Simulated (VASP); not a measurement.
# Cu3AsS4 (Enargite) (Pmn2_1) in VASP: a series of runs, part 2 of 2

VASP 6.6.1.

**3. Relaxation of cell and atoms, PBEsol**

This run uses another cell than the first one, of 17.75 Å³/atom, 0.958 times its volume.

Contents of INCAR:

```
SYSTEM = Cu3AsS4
PREC = Accurate
ENCUT = 600
EDIFF = 1E-7
ISMEAR = 1
SIGMA = 0.1
LREAL = .FALSE.
LASPH = .TRUE.
NELM = 80
ALGO = Normal
ISIF = 3
LWAVE = .FALSE.
LCHARG = .FALSE.
GGA = PS
IBRION = 2
NSW = 90
EDIFFG = -0.005
KPAR = 8
```

Contents of KPOINTS:

```
regular mesh
0
G
  6 6 6
  0 0 0
```

Contents of POSCAR:

```
Cu3AsS4                                 
1.0
    7.3317114478      0.0000000000      0.0000000000
    0.0000000000      6.3628352933      0.0000000000
    0.0000000000      0.0000000000      6.0885344505
  Cu              As              S             
     6     2     8
Direct
     0.0000000000000000    0.1608087701984413    0.4945502995040419
     0.5000000000000000    0.8391912298015587    0.9945502995040421
     0.7502094397122430    0.3277204005483769    0.9989602745367834
     0.7497905602877570    0.6722795994516230    0.4989602745367835
     0.2502094397122430    0.6722795994516230    0.4989602745367835
     0.2497905602877570    0.3277204005483769    0.9989602745367834
     0.0000000000000000    0.8300546589181852    0.9921470724662714
     0.5000000000000000    0.1699453410818147    0.4921470724662712
     0.0000000000000000    0.8283540497339904    0.3633528430616875
     0.5000000000000000    0.1716459502660096    0.8633528430616875
     0.0000000000000000    0.1620774244596587    0.8652203212727742
     0.5000000000000000    0.8379225755403416    0.3652203212727742
     0.7519705089393420    0.3395888178215809    0.3679044573108280
     0.7480294910606580    0.6604111821784190    0.8679044573108283
     0.2519705089393422    0.6604111821784190    0.8679044573108283
     0.2480294910606579    0.3395888178215809    0.3679044573108280
```

Potentials or basis: VASP PAW PBE potentials, release 64 (Cu, As, S).

Launch:

```console
$ cat potpaw_PBE.64/Cu/POTCAR potpaw_PBE.64/As/POTCAR potpaw_PBE.64/S/POTCAR > POTCAR
$ mpirun -np 8 vasp_std > vasp.out
```

OUTCAR:

```text
SYSTEM = Cu3AsS4
   PREC = Accurate
   ENCUT = 600
   EDIFF = 1E-7
   ISMEAR = 1
   LREAL = .FALSE.
   LASPH = .TRUE.
   NELM = 80
   ISIF = 3
   GGA = PS
   IBRION = 2
   NSW = 90
   EDIFFG = -0.005

 ion  position               nearest neighbor table
   1  0.000  0.161  0.495-  11 2.26   9 2.26  13 2.28  16 2.28
   2  0.500  0.839  0.995-  12 2.26  10 2.26  14 2.28  15 2.28
   3  0.750  0.328  0.999-  10 2.24  13 2.25  14 2.26  11 2.26
   4  0.750  0.672  0.499-   9 2.24  14 2.25  13 2.26  12 2.26
   5  0.250  0.672  0.499-   9 2.24  15 2.25  16 2.26  12 2.26
   6  0.250  0.328  0.999-  10 2.24  16 2.25  15 2.26  11 2.26
[... 8 lines left out ...]
  15  0.252  0.660  0.868-   5 2.25   6 2.26   7 2.27   2 2.28
  16  0.248  0.340  0.368-   6 2.25   5 2.26   8 2.27   1 2.28

  LATTYP: Found a simple orthorhombic cell.
 ALAT       =     6.0885344505
[... 475 lines left out ...]
  free energy    TOTEN  =       -74.88427977 eV

  energy without entropy =      -74.88566972  energy(sigma->0) =      -74.88474309

 E-fermi :   5.4932     XC(G=0): -10.3660

 val. band max:        5.4756302172   @ k =   0.0000   0.0000   0.0000
 cond. band min:       5.5107145936   @ k =   0.0000   0.0000   0.3333
 fundamental gap:      0.0350843764
 Fermi energy:         5.4931926148

 k-point     1 :       0.0000    0.0000    0.0000
  band No.  band energies     occupation
      1     -10.6007      2.00000
      2     -10.0793      2.00000
      3      -8.4375      2.00000
      4      -8.4156      2.00000
      5      -8.3733      2.00000
      6      -8.0899      2.00000
[... 1837 lines left out ...]
     73      10.1678      0.00000
     74      10.2949      0.00000

 [... further k-points ...]

------------------------ aborting loop because EDIFF is reached ----------------------------------------

  FORCE on cell =-STRESS in cart. coord.  units (eV):
  Direction    XX          YY          ZZ          XY          YZ          ZX
  --------------------------------------------------------------------------------------
  -------------------------------------------------------------------------------------
  Total       -0.0006856     -0.0051704      0.0489906      0.0000000      0.0000000      0.0000000
  in kB       -0.0038648     -0.0291452      0.2761588      0.0000000      0.0000000      0.0000000
  external PRESSURE =       0.0810496 kB  Pullay stress =       0.0000000 kB
[... 31 lines left out ...]
  FREE ENERGIE OF THE ION-ELECTRON SYSTEM (eV)
  ---------------------------------------------------
  free  energy   TOTEN  =       -74.8842797686 eV

  energy  without entropy=      -74.8856697244  energy(sigma->0) =      -74.88474309

 reached required accuracy - stopping structural energy minimisation
```

Run time: 21 min. Hardware: 8 MPI ranks of AMD EPYC 9R45 (Zen 5), shared host; peak memory 1.3 GiB.

Results:

* Free energy: -74.8843 eV
* Relaxed volume: 17.76 Å³/atom
* Relaxed cell: a = 7.335 Å, b = 6.366 Å, c = 6.087 Å, α = 90.00°, β = 90.00°, γ = 90.00°
* Space group after relaxing (to 0.05 Å): Pmn2_1 (No. 31)
* Energy gained by relaxing: 0.0 meV/atom
* Ionic steps: 12
* Pressure after relaxing: 0.0 GPa
* Largest force after relaxing: 0.005 eV/Å
* Band gap on the k mesh: 0.04 eV, indirect (least direct gap 0.05 eV)

Forces in eV/Å, atoms in the order of the input:
```
Cu   0.000 -0.004 -0.002
Cu   0.000  0.004 -0.002
Cu   0.000  0.001  0.002
Cu   0.000 -0.001  0.002
Cu   0.000 -0.001  0.002
Cu   0.000  0.001  0.002
As   0.000  0.001 -0.002
As   0.000 -0.001 -0.002
S    0.000 -0.004  0.002
S    0.000  0.004  0.002
S    0.000  0.000 -0.001
S    0.000  0.000 -0.001
S    0.000  0.000 -0.001
S    0.000  0.000 -0.001
S    0.000  0.000 -0.001
S    0.000  0.000 -0.001
```

Step by step:
| step | energy change (eV) | largest force (eV/Å) | pressure (GPa) | volume (Å³) |
| --- | --- | --- | --- | --- |
| 1 | 0.0000 | 0.0090 | 0.06 | 284.03 |
| 2 | -0.0001 | 0.0072 | -0.02 | 284.31 |
| 3 | -0.0001 | 0.0075 | -0.04 | 284.30 |
| 4 | -0.0001 | 0.0073 | 0.00 | 284.25 |
| 5 | -0.0001 | 0.0073 | -0.02 | 284.27 |
| 6 | -0.0001 | 0.0075 | -0.03 | 284.27 |
| 7 | -0.0001 | 0.0075 | -0.03 | 284.26 |
| 8 | -0.0001 | 0.0068 | -0.01 | 284.26 |
| 9 | -0.0001 | 0.0156 | 0.00 | 284.26 |
| 10 | -0.0002 | 0.0071 | -0.01 | 284.25 |
| 11 | -0.0002 | 0.0062 | -0.01 | 284.25 |
| 12 | -0.0002 | 0.0047 | 0.01 | 284.23 |

Final structure:
```
Cu As S
1.0
     7.33463    0.00000    0.00000
     0.00000    6.36589    0.00000
     0.00000    0.00000    6.08732
Cu As S
6 2 8
Cartesian
  0.0000 1.0218 3.0070
  3.6673 5.3441 6.0506
  5.5057 2.0868 6.0804
  5.4963 4.2791 3.0368
  1.8384 4.2791 3.0368
  1.8289 2.0868 6.0804
  0.0000 5.2852 6.0404
  3.6673 1.0807 2.9967
  0.0000 5.2700 2.2137
  3.6673 1.0959 5.2574
  0.0000 1.0312 5.2654
  3.6673 5.3347 2.2218
  5.5150 2.1606 2.2412
  5.4870 4.2053 5.2849
  1.8476 4.2053 5.2849
  1.8197 2.1606 2.2412
```

Caveat: the PAW data sets were made with another functional, which shifts forces and pressure a little.
